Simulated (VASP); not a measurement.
**A VASP study of GeRh (PBEsol): structure first, properties next**

Wanted: the relaxed cell of GeRh and its properties. The steps: relaxing cell and atoms (PBEsol), second relaxation, density, ELF and potential (PBEsol), band structure (PBEsol), density of states (PBEsol), independent-particle dielectric function (PBEsol) and field gradients at the nuclei (PBEsol). The start is a computed cell from the Materials Project.

Calculated with VASP 6.6.1; PBEsol; plane waves and PAW (Ge_d, Rh_pv).

Most raw output is cut from this account.

## (1) Starting point

Before any relaxation, the start is as follows. The structure is cubic, space group P2_13 (No. 198). Conventional cell: a = 4.908 Å, b = 4.908 Å, c = 4.908 Å, α = 90.00°, β = 90.00°, γ = 90.00°. Ge has 4 Rh at 2.42 to 2.47 Å nearest. Nearest to Rh lie 4 Ge at 2.42 to 2.47 Å. Farther neighbours are not listed.

## (2) Relaxing cell and atoms (PBEsol)

The start need not lie at this functional's minimum. ISIF = 3 frees volume, shape and positions, and EDIFFG sets the threshold on forces and stress at which the search stops. PBEsol restores the gradient expansion of exchange and is tuned for the cells of solids.

INCAR

```
SYSTEM = GeRh
PREC = Accurate
ENCUT = 410
EDIFF = 1E-06
NELM = 100
ISMEAR = 0
SIGMA = 0.05
LREAL = .FALSE.
ALGO = Normal
GGA = PS
NBANDS = 71
LASPH = .TRUE.
LORBIT = 11
LWAVE = .FALSE.
LCHARG = .FALSE.
KPAR = 4
IBRION = 2
NSW = 60
ISIF = 3
EDIFFG = -0.01
```

POSCAR

```
GeRh
1.0
    4.9083890300      0.0000000000      0.0000000000
    0.0000000000      4.9083890300      0.0000000000
    0.0000000000      0.0000000000      4.9083890300
Ge Rh
4 4
Direct
    0.1662818700      0.3337181300      0.6662818700
    0.3337181300      0.6662818700      0.1662818700
    0.6662818700      0.1662818700      0.3337181300
    0.8337181300      0.8337181300      0.8337181300
    0.8822094400      0.6177905600      0.3822094400
    0.6177905600      0.3822094400      0.8822094400
    0.3822094400      0.8822094400      0.6177905600
    0.1177905600      0.1177905600      0.1177905600
```

KPOINTS

```
Automatic mesh
0
Gamma
5 5 5
0 0 0
```

Potentials, in the order of the species: Ge_d and Rh_pv (PBE family, release 64).

Started as:

```console
> mpirun -np 4 vasp_std
```

Run time: 3.5 min. Hardware: 4 MPI ranks of AMD EPYC 7R43, shared host; peak memory 0.76 GiB.

The k-mesh is coarse for a metal. The PAW data sets were made with PBE, which is usual practice but a small mismatch for other functionals. The electron count would fill whole bands, but the bands touch or overlap. That can be a semimetal, a small gap that the functional closes or, with several bands partly filled, an ordinary metal. The run keeps the 12 symmetry operations of its start, so it cannot find a distortion of lower symmetry.

The steps of the relaxation (22 of 23):

| step | energy less that of the first step (eV) | largest force (eV/Å) | pressure (GPa) | volume (Å³) |
| --- | --- | --- | --- | --- |
| 1 | 0.0000 | 0.1006 | -3.42 | 118.25 |
| 2 | 0.0313 | 0.4561 | 6.09 | 112.94 |
| 3 | -0.0239 | 0.2371 | 0.09 | 116.11 |
| 4 | -0.0239 | 0.2397 | 0.36 | 116.06 |
| 5 | -0.0355 | 0.2165 | 0.17 | 115.72 |
| 6 | -0.0605 | 0.1619 | 0.45 | 114.71 |
| 7 | -0.0716 | 0.1878 | 1.33 | 112.71 |
| 8 | -0.0740 | 0.1426 | -1.53 | 113.93 |
| 9 | -0.0768 | 0.1610 | -0.49 | 113.41 |
| 10 | -0.0801 | 0.0574 | -0.03 | 113.16 |
| 11 | -0.0805 | 0.0155 | 0.16 | 113.05 |
| 13 | -0.0805 | 0.0173 | -0.16 | 113.24 |
| 14 | -0.0805 | 0.0114 | -0.02 | 113.16 |
| 15 | -0.0805 | 0.0109 | 0.04 | 113.15 |
| 16 | -0.0805 | 0.0121 | 0.00 | 113.16 |
| 17 | -0.0806 | 0.0105 | 0.05 | 113.16 |
| 18 | -0.0806 | 0.0109 | -0.05 | 113.18 |
| 19 | -0.0807 | 0.0167 | 0.07 | 113.21 |
| 20 | -0.0807 | 0.0163 | -0.01 | 113.23 |
| 21 | -0.0807 | 0.0165 | -0.05 | 113.24 |
| 22 | -0.0807 | 0.0133 | 0.02 | 113.24 |
| 23 | -0.0807 | 0.0073 | 0.10 | 113.23 |

| conventional cell, symmetrised | before | after | change |
| --- | --- | --- | --- |
| a (Å) | 4.908 | 4.838 | -1.4 % |
| b (Å) | 4.908 | 4.838 | -1.4 % |
| c (Å) | 4.908 | 4.838 | -1.4 % |
| volume (Å³/atom) | 14.78 | 14.15 | -4.2 % |

The atoms that moved most (Å, as changes of fractional coordinates times the final cell):

| atom | dx | dy | dz | length |
| --- | --- | --- | --- | --- |
| Rh8 | 0.072 | 0.072 | 0.072 | 0.124 |
| Rh5 | -0.072 | 0.072 | -0.072 | 0.124 |
| Rh6 | 0.072 | -0.072 | -0.072 | 0.124 |
| Rh7 | -0.072 | -0.072 | 0.072 | 0.124 |
| Ge4 | 0.024 | 0.024 | 0.024 | 0.042 |
| Ge1 | -0.024 | 0.024 | -0.024 | 0.042 |
| Ge2 | 0.024 | -0.024 | -0.024 | 0.042 |
| Ge3 | -0.024 | -0.024 | 0.024 | 0.042 |

The relaxed structure:

```
Ge Rh
1.0
     4.83788    0.00000    0.00000
     0.00000    4.83788    0.00000
     0.00000    0.00000    4.83788
Ge Rh
4 4
Direct
  0.16130 0.33870 0.66130
  0.33870 0.66130 0.16130
  0.66130 0.16130 0.33870
  0.83870 0.83870 0.83870
  0.86740 0.63260 0.36740
  0.63260 0.36740 0.86740
  0.36740 0.86740 0.63260
  0.13260 0.13260 0.13260
```

This step gave:

- electrons: 116
- bands: 71
- irreducible k-points: 11
- symmetry operations: 12
- free energy (TOTEN): -56.7344 eV
- energy at zero smearing: -56.7335 eV
- Fermi energy: 10.71 eV
- pressure: 0.09599 GPa
- metallic, judged on the points sampled: yes
- SCF cycles over all ionic steps: 145

It ends with a largest force of 0.007 eV/Å and a pressure of 0.10 GPa.

## (3) Second relaxation

The basis stayed that of the start cell while the cell moved. A rerun from the cell reached resets it; the error of the finite cutoff stays.

INCAR is that of step 2.

POSCAR

```
GeRh
1.0
    4.8378848563      0.0000000000      0.0000000000
    0.0000000000      4.8378848563      0.0000000000
    0.0000000000      0.0000000000      4.8378848563
Ge Rh
4 4
Direct
    0.1612964374      0.3387035626      0.6612964374
    0.3387035626      0.6612964374      0.1612964374
    0.6612964374      0.1612964374      0.3387035626
    0.8387035626      0.8387035626      0.8387035626
    0.8674006621      0.6325993379      0.3674006621
    0.6325993379      0.3674006621      0.8674006621
    0.3674006621      0.8674006621      0.6325993379
    0.1325993379      0.1325993379      0.1325993379
```

KPOINTS is that of step 2.

Started as:

```console
> mpirun -np 4 vasp_std
```

The job ended after 18 s (4 MPI ranks; peak memory 0.71 GiB).

Little changed from the start: no atom moved by 0.005 Å and no cell edge by 0.1 %.

Numbers from this step:

```yaml
free_energy_toten: -56.7104 eV
energy_at_zero_smearing: -56.7096 eV
pressure: -0.1000 GPa
scf_cycles_over_all_ionic_steps: 13
```

It ends with a largest force of 0.008 eV/Å and a pressure of -0.10 GPa. The volume moved by under 0.01 %: the run met its threshold at the first step.

## (4) Density, ELF and potential (PBEsol)

The relaxed cell gets a fresh self-consistent run, on a basis set for its own volume, to fix the density and to check the remaining stress.

Changes to INCAR since step 3:

```diff
@@ -14,7 +14,5 @@
 LWAVE = .FALSE.
-LCHARG = .FALSE.
-KPAR = 4
-IBRION = 2
-NSW = 60
-ISIF = 3
-EDIFFG = -0.01
+LCHARG = .TRUE.
+ISIF = 2
+LELF = .TRUE.
+LVHAR = .TRUE.
```

POSCAR is that of step 3.

KPOINTS is that of step 3.

Started as:

```console
> mpirun -np 4 vasp_std
```

It took 16 s on 4 MPI ranks; peak memory 0.42 GiB; 61 s of CPU time.

Numbers from this step:

```yaml
scf_cycles: 13
bands: 72
pressure: -0.09525 GPa
```

Valence electrons inside each PAW sphere by angular momentum. Sphere charges, by row:

| atom | s (e) | p (e) | d (e) | tot (e) |
| --- | --- | --- | --- | --- |
| Ge1 | 1.109 | 1.172 | 10.12 | 12.4 |
| Ge2 | 1.109 | 1.172 | 10.12 | 12.4 |
| Ge3 | 1.109 | 1.172 | 10.12 | 12.4 |
| Ge4 | 1.109 | 1.172 | 10.12 | 12.4 |
| Rh5 | 0.321 | 6.29 | 7.337 | 13.95 |
| Rh6 | 0.321 | 6.29 | 7.337 | 13.95 |
| Rh7 | 0.321 | 6.29 | 7.337 | 13.95 |
| Rh8 | 0.321 | 6.29 | 7.337 | 13.95 |

Electrostatic potential energy in the ac plane at fractional y = 0.133, with atoms of Ge and Rh within 0.2 Å of it. With pseudopotentials it is smooth inside the atoms' cores, unlike the true potential.

Ten even steps from '0' (-60 eV) to '9' (1 eV), each cell a mean:
```
86689999999999
99999999999999
99999999999999
99889999999999
98889999999999
99889999999999
99999998767899
99999996323699
99999984101489
75569984101489
31026996323687
10005999767896
10015999999997
41137999999998
```
Columns run along a (4.8 Å; values clipped at the 3rd and 97th percentile), rows up along c (4.8 Å). Atoms in or near the plane, at fractional coordinates: Ge at (0.66, 0.34), Rh at (0.13, 0.13).

ELF in the ac plane at fractional y = 0.133, with atoms of Ge and Rh within 0.2 Å of it. It is the smooth field of the valence electrons, not physical close to the nuclei.

Values, 14 rows by 14 columns, each cell a mean:
```
0.25 0.31 0.32 0.26 0.20 0.21 0.21 0.20 0.22 0.26 0.27 0.29 0.29 0.26
0.28 0.28 0.29 0.28 0.27 0.24 0.21 0.19 0.22 0.27 0.29 0.31 0.33 0.31
0.33 0.36 0.38 0.37 0.33 0.27 0.23 0.20 0.22 0.25 0.28 0.30 0.31 0.31
0.32 0.38 0.42 0.42 0.36 0.28 0.23 0.22 0.22 0.24 0.26 0.26 0.25 0.26
0.28 0.37 0.44 0.45 0.38 0.28 0.23 0.24 0.27 0.29 0.26 0.21 0.17 0.19
0.26 0.37 0.45 0.45 0.38 0.28 0.26 0.33 0.39 0.39 0.33 0.24 0.16 0.16
0.26 0.37 0.43 0.43 0.35 0.28 0.34 0.42 0.45 0.43 0.38 0.30 0.22 0.18
0.25 0.30 0.34 0.34 0.30 0.32 0.40 0.45 0.39 0.28 0.32 0.38 0.33 0.27
0.25 0.25 0.25 0.24 0.25 0.34 0.42 0.42 0.21 0.16 0.19 0.39 0.42 0.35
0.31 0.37 0.37 0.30 0.24 0.33 0.41 0.41 0.20 0.16 0.20 0.43 0.46 0.35
0.39 0.33 0.31 0.39 0.33 0.30 0.40 0.43 0.37 0.29 0.38 0.46 0.41 0.33
0.37 0.10 0.06 0.31 0.38 0.27 0.36 0.42 0.43 0.43 0.43 0.40 0.32 0.33
0.39 0.14 0.10 0.33 0.35 0.23 0.28 0.36 0.40 0.39 0.37 0.32 0.25 0.31
0.37 0.38 0.38 0.38 0.25 0.20 0.23 0.25 0.28 0.29 0.28 0.27 0.24 0.25
```
Columns run along a (4.8 Å), rows up along c (4.8 Å). Atoms in or near the plane, at fractional coordinates: Ge at (0.66, 0.34), Rh at (0.13, 0.13).

Valence density in the ac plane at fractional y = 0.133, with atoms of Ge and Rh within 0.2 Å of it. It is the smooth field of the valence electrons, not physical close to the nuclei.

Ten even steps from '_' (0 e/Å³) to '@' (14 e/Å³), each cell a mean:
```
____________________________
____________________________
____________________________
____________________________
____________________________
____________________________
____________________________
________________::--::______
______________..++@@**..____
__....________..++@@**..____
..--==::________..--::______
--++**==..__________________
::++++--..__________________
..::--..____________________
```
Columns run along a (4.8 Å), rows up along c (4.8 Å). Atoms in or near the plane, at fractional coordinates: Ge at (0.66, 0.34), Rh at (0.13, 0.13).

In this run the pressure is -0.10 GPa, small enough to go on; single stress components reach 0.10 GPa.

## (5) Band structure (PBEsol)

Levels along the symmetry lines show where the bands peak and cross; KPOINTS_OPT computes them in the converged potential.

INCAR

```
SYSTEM = GeRh
PREC = Accurate
ENCUT = 410
EDIFF = 1E-06
NELM = 100
ISMEAR = 0
SIGMA = 0.05
LREAL = .FALSE.
ALGO = Normal
GGA = PS
NBANDS = 83
LASPH = .TRUE.
LORBIT = 11
LWAVE = .FALSE.
LCHARG = .FALSE.
KPAR = 4
```

POSCAR is that of step 4.

KPOINTS is that of step 4.

KPOINTS_OPT

```
Line mode
12
Line-mode
Reciprocal
  0.00000000   0.00000000   0.00000000 GAMMA
  0.00000000   0.50000000   0.00000000 X

  0.00000000   0.50000000   0.00000000 X
  0.50000000   0.50000000   0.00000000 M

  0.50000000   0.50000000   0.00000000 M
  0.00000000   0.00000000   0.00000000 GAMMA

  0.00000000   0.00000000   0.00000000 GAMMA
  0.50000000   0.50000000   0.50000000 R

  0.50000000   0.50000000   0.50000000 R
  0.00000000   0.50000000   0.00000000 X

  0.50000000   0.50000000   0.00000000 M
  0.50000000   0.50000000   0.50000000 R
```

Started as:

```console
> mpirun -np 4 vasp_std
```

Elapsed: 89 s, on 4 MPI ranks; peak memory 0.86 GiB; 5.8 min of CPU time.

Spin-orbit coupling is off here; it would split degenerate levels.

This step gave:

```yaml
scf_cycles: 14
bands: 83
pressure: -0.1053 GPa
```

Electronic bands along the path, in eV, zero at the Fermi level; # counts the bands kept in this run:

| point | #21 | #22 | #23 | #24 | #25 | #26 | #27 | #28 |
| --- | --- | --- | --- | --- | --- | --- | --- | --- |
| Γ | -1.14 | -1.14 | -0.16 | -0.16 | -0.16 | 1.92 | 1.92 | 1.92 |
| 0.45 of the way | -1.18 | -0.83 | -0.45 | -0.33 | 0.84 | 1.44 | 1.73 | 2.09 |
| X | -0.94 | -0.94 | -0.67 | -0.67 | 1.17 | 1.17 | 1.52 | 1.52 |
| 0.55 of the way | -1.26 | -1.26 | -0.41 | -0.41 | 1.10 | 1.10 | 2.11 | 2.11 |
| M | -1.56 | -1.56 | 0.14 | 0.14 | 0.27 | 0.27 | 1.94 | 1.94 |
| 0.45 of the way | -1.35 | -0.95 | -0.72 | -0.23 | 0.75 | 1.12 | 2.04 | 2.31 |
| Γ | -1.14 | -1.14 | -0.16 | -0.16 | -0.16 | 1.92 | 1.92 | 1.92 |
| 0.45 of the way | -1.48 | -0.99 | -0.71 | -0.14 | 0.54 | 1.31 | 1.34 | 2.44 |
| R | -1.65 | -1.65 | -0.35 | -0.35 | -0.35 | -0.35 | 3.54 | 3.54 |
| 0.55 of the way | -1.34 | -1.34 | -0.51 | -0.51 | 0.88 | 0.88 | 1.71 | 1.71 |
| X | -0.94 | -0.94 | -0.67 | -0.67 | 1.17 | 1.17 | 1.52 | 1.52 |
| jump to M | -1.56 | -1.56 | 0.14 | 0.14 | 0.27 | 0.27 | 1.94 | 1.94 |
| 0.45 of the way | -1.63 | -1.63 | -0.30 | -0.30 | 0.24 | 0.24 | 2.16 | 2.16 |
| R | -1.65 | -1.65 | -0.35 | -0.35 | -0.35 | -0.35 | 3.54 | 3.54 |

Of the projections kept (Ge, Rh), the largest for each band there, as a share of the weight inside these atoms' spheres; weight between the spheres isn't counted:

| point | #21 | #22 | #23 | #24 | #25 | #26 | #27 | #28 |
| --- | --- | --- | --- | --- | --- | --- | --- | --- |
| Γ | Rh 0.86 | Rh 0.86 | Rh 0.89 | Rh 0.89 | Rh 0.89 | Rh 0.56 | Rh 0.56 | Rh 0.56 |
| X | Rh 0.90 | Rh 0.90 | Rh 0.92 | Rh 0.92 | Rh 0.68 | Rh 0.68 | Rh 0.77 | Rh 0.77 |
| M | Rh 0.94 | Rh 0.94 | Rh 0.81 | Rh 0.81 | Rh 0.75 | Rh 0.75 | Rh 0.71 | Rh 0.71 |
| Γ | Rh 0.86 | Rh 0.86 | Rh 0.89 | Rh 0.89 | Rh 0.89 | Rh 0.56 | Rh 0.56 | Rh 0.56 |
| R | Rh 0.95 | Rh 0.95 | Rh 0.92 | Rh 0.92 | Rh 0.91 | Rh 0.92 | Ge 0.77 | Ge 0.77 |
| X | Rh 0.90 | Rh 0.90 | Rh 0.92 | Rh 0.92 | Rh 0.68 | Rh 0.68 | Rh 0.77 | Rh 0.77 |

There is no gap at this level.

## (6) Density of states (PBEsol)

A density of states needs more k-points than a total energy, and tetrahedra (ISMEAR = -5) or a smearing that fits the mesh; LORBIT projects the states on the PAW spheres. The mesh is finer than in the run before.

Changes to INCAR since step 5:

```diff
@@ -5,3 +5,3 @@
 NELM = 100
-ISMEAR = 0
+ISMEAR = -5
 SIGMA = 0.05
@@ -16 +16,2 @@
 KPAR = 4
+NEDOS = 2001
```

POSCAR is that of step 5.

KPOINTS

```
Automatic mesh
0
Gamma
7 7 7
0 0 0
```

Started as:

```console
> mpirun -np 4 vasp_std
```

Run time: 36 s. Hardware: 4 MPI ranks; peak memory 0.89 GiB.

With tetrahedra the forces and stress of a metal are not exact derivatives of the energy.

This step gave:

* SCF cycles: 13
* irreducible k-points: 24
* free energy (TOTEN): -56.7082 eV
* Fermi energy: 10.69 eV
* pressure: -0.1357 GPa
* DOS at the Fermi level, one point of the energy grid: 0.7035 states/eV/cell

(Continued in part 2 of 2.)

[Lines on the potential files, build, host, timing and source positions are cut from VASP's logs without a mark.]

[Logs are printed without paths, hosts, clocks, repeated set-up lines and the standing remarks that a program may print on its own settings, such as how far it seeks lower states.]

[Hosts, paths, dates, database ids (printed as entryN), source tags and the programs' standing remarks are cut or masked in the printed files.]

[A measured line is paired with the nearest computed mode of its activity, which favours agreement.]

[In band tables of VASP the shares of atoms and orbitals are scaled to a sum of 1 inside the atoms' spheres.]
